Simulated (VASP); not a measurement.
# Ta2O5 (Pbam) in VASP: single point with PBEsol

Aim: the single point of Ta2O5 with PBEsol.

Program: VASP 6.6.1. These are calculated values, not measurements. Logs are shortened: lines on timing, memory, paths and dates and some standing lists are left out, and cuts for length are marked.

## Step 1: The cell of the first run

It takes space group Pbam (No. 55, orthorhombic). Conventional cell: a = 6.247 Å, b = 7.413 Å, c = 3.823 Å, α = 90.00°, β = 90.00°, γ = 90.00°. Ta (site symmetry m) has 6 O at 1.92 to 2.10 Å within 2.6 Å. Within 2.6 Å of O (site symmetry m) lie 2 Ta at 1.93 Å. Within 2.9 Å of O (site symmetry 2/m) lie 2 Ta at 1.92 Å and 8 O at 2.65 to 2.89 Å. O (site symmetry m) has 3 Ta at 2.04 to 2.10 Å and 7 O at 2.50 to 2.75 Å within 2.8 Å.

## Step 2: Single point, PBEsol (12.65 Å³/atom)

INCAR reads:

```
PREC = Accurate
ENCUT = 520
EDIFF = 1E-6
ISMEAR = 0
SIGMA = 0.02
LREAL = F
LASPH = T
NELM = 80
ALGO = Normal
ISIF = 2
LWAVE = F
LCHARG = T
GGA = PS
LELF = T
LVHAR = T
NBANDS = 65
```

KPOINTS reads:

```
regular mesh
0
Gamma
  6 8 4
```

POSCAR reads:

```
Ta2O5
1.0
    6.2470848692      0.0000000000      0.0000623304
    0.0000000000      3.8234156491      0.0000000000
   -0.0000587990      0.0000000000      7.4125276762
Ta O
4 10
Direct
   -0.0198432942      0.0000000000     -0.0088442796
    0.0305565101      0.0000000000      0.4911557027
    0.5305565121      0.0000000000      0.2242684618
    0.4801564158      0.0000000000      0.7242692212
   -0.0419678891      0.5000000000     -0.0432603201
    0.0526831125      0.5000000000      0.4567401317
    0.5526780065      0.5000000000      0.2586878274
    0.4580364845      0.5000000000      0.7586897536
    0.2553545021      0.0000000000      0.1077161297
    0.8658760808      0.0000000000      0.2484885964
    0.7553600009      0.0000000000      0.6077164084
    0.3658783899      0.0000000000      0.4669427006
    0.1448386423      0.0000000000      0.7484885114
    0.6448375259      0.0000000000      0.9669421548
```

Potentials or basis: VASP PAW PBE potentials, release 64 (Ta_pv, O).

On the command line:

```
> cat potpaw_PBE.64/Ta_pv/POTCAR potpaw_PBE.64/O/POTCAR > POTCAR
> mpirun -np 1 vasp_std > vasp.out
```

OUTCAR:

```text
PREC = Accurate
   ENCUT = 520
   EDIFF = 1E-6
   ISMEAR = 0
   LREAL = F
   LASPH = T
   NELM = 80
   ISIF = 2
   GGA = PS

 ion  position               nearest neighbor table
   1  0.980  0.000  0.991-   9 1.92   5 1.93   5 1.93  10 2.04  13 2.07  14 2.10   3 3.30
   2  0.031  0.000  0.491-  11 1.92   6 1.93   6 1.93  13 2.04  10 2.07  12 2.10   4 3.30
   3  0.531  0.000  0.224-   9 1.92   7 1.93   7 1.93  14 2.04  12 2.07  10 2.10   1 3.30
   4  0.480  0.000  0.724-  11 1.92   8 1.93   8 1.93  12 2.04  14 2.07  13 2.10   2 3.30
   5  0.958  0.500  0.957-   1 1.93   1 1.93
   6  0.053  0.500  0.457-   2 1.93   2 1.93
   7  0.553  0.500  0.259-   3 1.93   3 1.93
   8  0.458  0.500  0.759-   4 1.93   4 1.93
   9  0.255  0.000  0.108-   3 1.92   1 1.92
  10  0.866  0.000  0.248-   1 2.04   2 2.07   3 2.10
  11  0.755  0.000  0.608-   2 1.92   4 1.92
  12  0.366  0.000  0.467-   4 2.04   3 2.07   2 2.10
  13  0.145  0.000  0.748-   2 2.04   1 2.07   4 2.10
  14  0.645  0.000  0.967-   3 2.04   4 2.07   1 2.10

  LATTYP: Found a simple orthorhombic cell.
 ALAT       =     3.8234156491
 B/A-ratio  =     1.6339015799
 C/A-ratio  =     1.9387187679

  Lattice vectors:

 A1 = (   0.0000000000,  -3.8234156491,   0.0000000000)
 A2 = (   6.2470848692,   0.0000000000,   0.0000623304)
 A3 = (  -0.0000587990,   0.0000000000,   7.4125276762)

Analysis of symmetry for initial positions (statically):
=====================================================================
 Subroutine PRICEL returns:
 Original cell was already a primitive cell.

 Routine SETGRP: Setting up the symmetry group for a
 simple orthorhombic supercell.

 Subroutine GETGRP returns: Found  8 space group operations
 (whereof  2 operations were pure point group operations)
 out of a pool of  8 trial point group operations.

The static configuration has the point symmetry C_1h.
 The point group associated with its full space group is D_2h.

Analysis of symmetry for dynamics (positions and initial velocities):
=====================================================================
 Subroutine PRICEL returns:
 Original cell was already a primitive cell.

 Routine SETGRP: Setting up the symmetry group for a
 simple orthorhombic supercell.

 Subroutine GETGRP returns: Found  8 space group operations
 (whereof  2 operations were pure point group operations)
 out of a pool of  8 trial point group operations.

The dynamic configuration has the point symmetry C_1h.
 The point group associated with its full space group is D_2h.

 Subroutine INISYM returns: Found  8 space group operations
 (whereof  2 operations are pure point group operations),
 and found     1 'primitive' translations

----------------------------------------------------------------------------------------

                                     Primitive cell

  volume of cell :     177.0497

  direct lattice vectors                    reciprocal lattice vectors
     6.247084869  0.000000000  0.000062330     0.160074662  0.000000000  0.000001270
     0.000000000  3.823415649  0.000000000     0.000000000  0.261546243  0.000000000
    -0.000058799  0.000000000  7.412527676    -0.000001346  0.000000000  0.134906748

  length of vectors
     6.247084870  3.823415649  7.412527676     0.160074662  0.261546243  0.134906748

  position of ions in fractional coordinates (direct lattice)
     0.980156706  0.000000000  0.991155720
     0.030556510  0.000000000  0.491155703
     0.530556512  0.000000000  0.224268462
     0.480156416  0.000000000  0.724269221
     0.958032111  0.500000000  0.956739680
     0.052683112  0.500000000  0.456740132
     0.552678007  0.500000000  0.258687827
     0.458036484  0.500000000  0.758689754
     0.255354502  0.000000000  0.107716130
     0.865876081  0.000000000  0.248488596
     0.755360001  0.000000000  0.607716408
     0.365878390  0.000000000  0.466942701
     0.144838642  0.000000000  0.748488511
     0.644837526  0.000000000  0.966942155

  ion indices of the primitive-cell ions
   primitive index   ion index
                 1           1
                 2           2
                 3           3
                 4           4
                 5           5
                 6           6
                 7           7
                 8           8
                 9           9
                10          10
                11          11
                12          12
                13          13
                14          14

----------------------------------------------------------------------------------------

 KPOINTS: regular mesh

Automatic generation of k-mesh.
 Grid dimensions read from file:
 generate k-points for:    6    8    4

 Generating k-lattice:

  Cartesian coordinates                     Fractional coordinates (reciprocal lattice)
     0.026679110  0.000000000  0.000000212     0.166666667  0.000000000  0.000000000
     0.000000000  0.032693280  0.000000000     0.000000000  0.125000000  0.000000000
    -0.000000337  0.000000000  0.033726687     0.000000000  0.000000000  0.250000000

  Length of vectors
     0.026679110  0.032693280  0.033726687

  Shift w.r.t. Gamma in fractional coordinates (k-lattice)
     0.000000000  0.000000000  0.000000000

 Subroutine IBZKPT returns following result:
 ===========================================

 Found     60 irreducible k-points:

 Following reciprocal coordinates:
            Coordinates               Weight
  0.000000  0.000000  0.000000      1.000000
  0.166667  0.000000 -0.000000      2.000000
  0.333333  0.000000  0.000000      2.000000
  0.500000  0.000000  0.000000      1.000000
  0.000000  0.125000  0.000000      2.000000
  0.166667  0.125000 -0.000000      4.000000
[... 16 lines left out ...]
  0.333333  0.000000  0.250000      4.000000
  0.500000  0.000000  0.250000      2.000000
 [... further k-points ...]
   k-points           NKPTS =     60   k-points in BZ     NKDIM =     60   number of bands    NBANDS=     65
   number of dos      NEDOS =    301   number of ions     NIONS =     14
   total plane-waves  NPLWV =  75264
   dimension x,y,z NGX =    48 NGY =   28 NGZ =   56
   dimension x,y,z NGXF=    96 NGYF=   56 NGZF=  112
   ions per type =               4  10
   NGX,Y,Z   is equivalent  to a cutoff of  12.77, 12.17, 12.56 a.u.
   NGXF,Y,Z  is equivalent  to a cutoff of  25.55, 24.35, 25.12 a.u.
 SYSTEM =  unknown system
   PREC   = accura    normal or accurate (medium, high low for compatibility)
   ISTART =      0    job   : 0-new  1-cont  2-samecut
   ICHARG =      2    charge: 1-file 2-atom 10-const
   ISPIN  =      1    spin polarized calculation?
   LNONCOLLINEAR =      F non collinear calculations
   LSORBIT =      F    spin-orbit coupling
   LASPH  =      T    aspherical Exc in radial PAW
   ENCUT  =  520.0 eV  38.22 Ry    6.18 a.u.  11.62  7.11 13.78*2*pi/ulx,y,z
   NELM   =     80;   NELMIN=  2; NELMDL= -5     # of ELM steps
   EDIFF  = 0.1E-05   stopping-criterion for ELM
   LREAL  =      F    real-space projection
   EDIFFG = 0.1E-04   stopping-criterion for IOM
   NSW    =      0    number of steps for IOM
   IBRION =     -1    ionic relax: 0-MD 1-quasi-New 2-CG
   NFREE  =      0    steps in history (QN), initial steepest desc. (CG)
   ISIF   =      2    stress and relaxation
   ISYM   =      2    0-nonsym 1-usesym 2-fastsym
   POTIM  = 0.5000    time-step for ionic-motion
   TEBEG  =    0.0;   TEEND  =   0.0 temperature during run
   PSTRESS=    0.0 pullay stress
   NELECT =     104.0000    total number of electrons
   NUPDOWN=      -1.0000    fix difference up-down
   EMIN   =  10.00;   EMAX   =-10.00  energy-range for DOS
   EFERMI =   0.00;   METHOD = LEGACY
   ISMEAR =     0;   SIGMA  =   0.02  broadening in eV -4-tet -1-fermi 0-gaus
   EFERMI_NEDOS =   21; number of points for ismear=-14 and -15
   IALGO  =     38    algorithm
   IMIX   =      4    mixing-type and parameters
     AMIX     =   0.40;   BMIX     =  1.00
     AMIX_MAG =   1.60;   BMIX_MAG =  1.00
  volume/ion in A,a.u.               =      12.65        85.34
  Fermi-wavevector in a.u.,A,eV,Ry     =   1.371053  2.590914 25.576040  1.879786
  Thomas-Fermi vector in A             =   2.496784
   LORBIT       =      0    0 simple, 1 ext, 2 COOP (PROOUT), +10 PAW based schemes
   GGA     = PS    functional components
   LHFCALC =     F    Hartree Fock is set to
   AEXX    =    0.0000 exact exchange contribution
   IVDW    =     0    specifies the selected vdW correction
   LEPSILON=     F    determine dielectric tensor
   LRPA    =     F    only Hartree local field effects (RPA)
 non-spin polarized calculation
 Gauss-broadening in eV      SIGMA  =   0.02
  energy-cutoff  :      520.00
  volume of cell :      177.05
 maximum number of plane-waves:      4808
 NGX is ok and might be reduce to    48
   NGX = 23   NGY = 15   NGZ = 27

 number of electron     103.9999992 magnetization

 Free energy of the ion-electron system (eV)
  ---------------------------------------------------
  ext. energy  EPLUGINS =         0.00000000
  ---------------------------------------------------
  free energy    TOTEN  =      -142.04917100 eV

  energy without entropy =     -142.04917100  energy(sigma->0) =     -142.04917100

 E-fermi :   1.8921     XC(G=0): -10.8492

 val. band max:        1.7548554147   @ k =   0.0000   0.5000   0.0000
 cond. band min:       3.8187455038   @ k =   0.0000   0.5000   0.0000
 fundamental gap:      2.0638900892
 Fermi energy:         1.8921105852

 k-point     1 :       0.0000    0.0000    0.0000
  band No.  band energies     occupation
      1     -33.0585      2.00000
      2     -33.0100      2.00000
      3     -32.9973      2.00000
      4     -32.9887      2.00000
      5     -32.9422      2.00000
      6     -32.8896      2.00000
[... 56 lines left out ...]
     63       6.4680      0.00000
     64       6.6245      0.00000

 k-point     2 :       0.1667    0.0000   -0.0000
  band No.  band energies     occupation
      1     -33.0447      2.00000
      2     -33.0335      2.00000
      3     -33.0145      2.00000
      4     -32.9637      2.00000
      5     -32.9305      2.00000
      6     -32.8911      2.00000
[... 56 lines left out ...]
     63       6.5157      0.00000
     64       6.6251      0.00000

 k-point     3 :       0.3333    0.0000    0.0000
  band No.  band energies     occupation
      1     -33.0532      2.00000
      2     -33.0406      2.00000
      3     -33.0073      2.00000
      4     -32.9415      2.00000
      5     -32.9183      2.00000
      6     -32.9051      2.00000
[... 1396 lines left out ...]
     63       6.6378      0.00000
     64       6.7931      0.00000

 k-point    24 :       0.5000    0.0000    0.2500
  band No.  band energies     occupation
      1     -33.0434      2.00000
      2     -33.0434      2.00000
      3     -32.9667      2.00000
      4     -32.9667      2.00000
      5     -32.9193      2.00000
      6     -32.9193      2.00000
[... 56 lines left out ...]
     63       6.8102      0.00000
     64       6.8103      0.00000

 [... further k-points ...]

 [bands above 64 left out]

------------------------ aborting loop because EDIFF is reached ----------------------------------------

  FORCE on cell =-STRESS in cart. coord.  units (eV):
  Direction    XX          YY          ZZ          XY          YZ          ZX
  --------------------------------------------------------------------------------------
  -------------------------------------------------------------------------------------
  Total       -5.1563424     -4.6575201     -5.3228921      0.0000000      0.0000000     -0.0000092
  in kB      -46.6613264    -42.1473302    -48.1684864      0.0000000      0.0000000     -0.0000835
  external PRESSURE =     -45.6590477 kB  Pullay stress =       0.0000000 kB

 VOLUME and BASIS-vectors are now :
 -----------------------------------------------------------------------------
  energy-cutoff  :      520.00
  volume of cell :      177.05
      direct lattice vectors                 reciprocal lattice vectors
     6.247084869  0.000000000  0.000062330     0.160074662  0.000000000  0.000001270
     0.000000000  3.823415649  0.000000000     0.000000000  0.261546243  0.000000000
    -0.000058799  0.000000000  7.412527676    -0.000001346  0.000000000  0.134906748

 POSITION                                       TOTAL-FORCE (eV/Angst)
 -----------------------------------------------------------------------------------
      6.12306      0.00000      7.34703        -0.036566      0.000000     -0.031084
      0.19086      0.00000      3.64071         0.036566      0.000000     -0.031084
      3.31442      0.00000      1.66243         0.036566      0.000000      0.031084
      2.99954      0.00000      5.36870        -0.036566      0.000000      0.031084
      5.98485      1.91171      7.09192        -0.009221     -0.000000     -0.019756
      0.32909      1.91171      3.38560         0.009222      0.000000     -0.019756
      3.45261      1.91171      1.91757         0.009221     -0.000000      0.019756
      2.86135      1.91171      5.62384        -0.009222      0.000000      0.019756
      1.59521      0.00000      0.79846         0.000000      0.000000      0.000000
      5.40919      0.00000      1.84198         0.005265      0.000000      0.018445
      4.71876      0.00000      4.50476         0.000000      0.000000     -0.000000
      2.28565      0.00000      3.46125         0.005265      0.000000     -0.018445
      0.90478      0.00000      5.54820        -0.005265      0.000000      0.018445
      4.02830      0.00000      7.16753        -0.005265      0.000000     -0.018445
 -----------------------------------------------------------------------------------
    total drift:                               -0.063890     -0.000000     -0.262185

  FREE ENERGIE OF THE ION-ELECTRON SYSTEM (eV)
  ---------------------------------------------------
  free  energy   TOTEN  =      -142.0491710001 eV

  energy  without entropy=     -142.0491710001  energy(sigma->0) =     -142.04917100
```

Run time: 19 min. Hardware: 1 thread of Oxide Virtual Turin-like, shared host; peak memory 0.54 GiB.

What came out:

* Free energy: -142.0492 eV
* Pressure: -4.6 GPa
* Largest force: 0.048 eV/Å
* Band gap on the k mesh: 2.06 eV

Forces on the atoms (eV/Å):
```
Ta  -0.037  0.000 -0.031
Ta   0.037  0.000 -0.031
Ta   0.037  0.000  0.031
Ta  -0.037  0.000  0.031
O   -0.009  0.000 -0.020
O    0.009  0.000 -0.020
O    0.009  0.000  0.020
O   -0.009  0.000  0.020
O    0.000  0.000  0.000
O    0.005  0.000  0.018
O    0.000  0.000  0.000
O    0.005  0.000 -0.018
O   -0.005  0.000  0.018
O   -0.005  0.000 -0.018
```

Levels at points of the mesh, in eV from the valence-band top:
| k point | band 48 | band 49 | band 50 | band 51 | band 52 | band 53 | band 54 | band 55 | band 56 | band 57 |
| --- | --- | --- | --- | --- | --- | --- | --- | --- | --- | --- |
| (0.00, 0.00, 0.00) | -1.25 | -1.15 | -1.01 | -0.92 | -0.78 | 2.34 | 2.42 | 2.71 | 2.71 | 2.94 |
| (0.50, 0.00, 0.00) | -1.29 | -1.13 | -1.13 | -1.02 | -1.02 | 2.40 | 2.40 | 3.07 | 3.07 | 3.13 |
| (0.00, 0.50, 0.00) | -0.97 | -0.88 | -0.73 | -0.48 | 0.00 | 2.06 | 2.87 | 4.27 | 4.69 | 4.87 |
| (0.50, 0.50, 0.00) | -1.63 | -0.87 | -0.87 | -0.23 | -0.23 | 3.05 | 3.05 | 3.85 | 3.85 | 4.70 |
| (0.00, 0.00, 0.50) | -1.44 | -0.96 | -0.96 | -0.86 | -0.86 | 2.39 | 2.39 | 3.37 | 3.37 | 3.81 |
| (0.50, 0.00, 0.50) | -1.16 | -1.11 | -1.11 | -0.93 | -0.93 | 2.89 | 2.89 | 3.05 | 3.05 | 3.13 |
| (0.00, 0.50, 0.50) | -1.30 | -0.77 | -0.77 | -0.27 | -0.26 | 3.21 | 3.21 | 4.10 | 4.10 | 4.97 |
| (0.50, 0.50, 0.50) | -1.36 | -0.71 | -0.71 | -0.45 | -0.45 | 3.02 | 3.02 | 4.25 | 4.25 | 4.73 |

Caveat: the cell stands under tension; the PAW data sets were made with another functional, which shifts forces and pressure a little; spin-orbit coupling is left out, which moves the levels of the heavy elements.
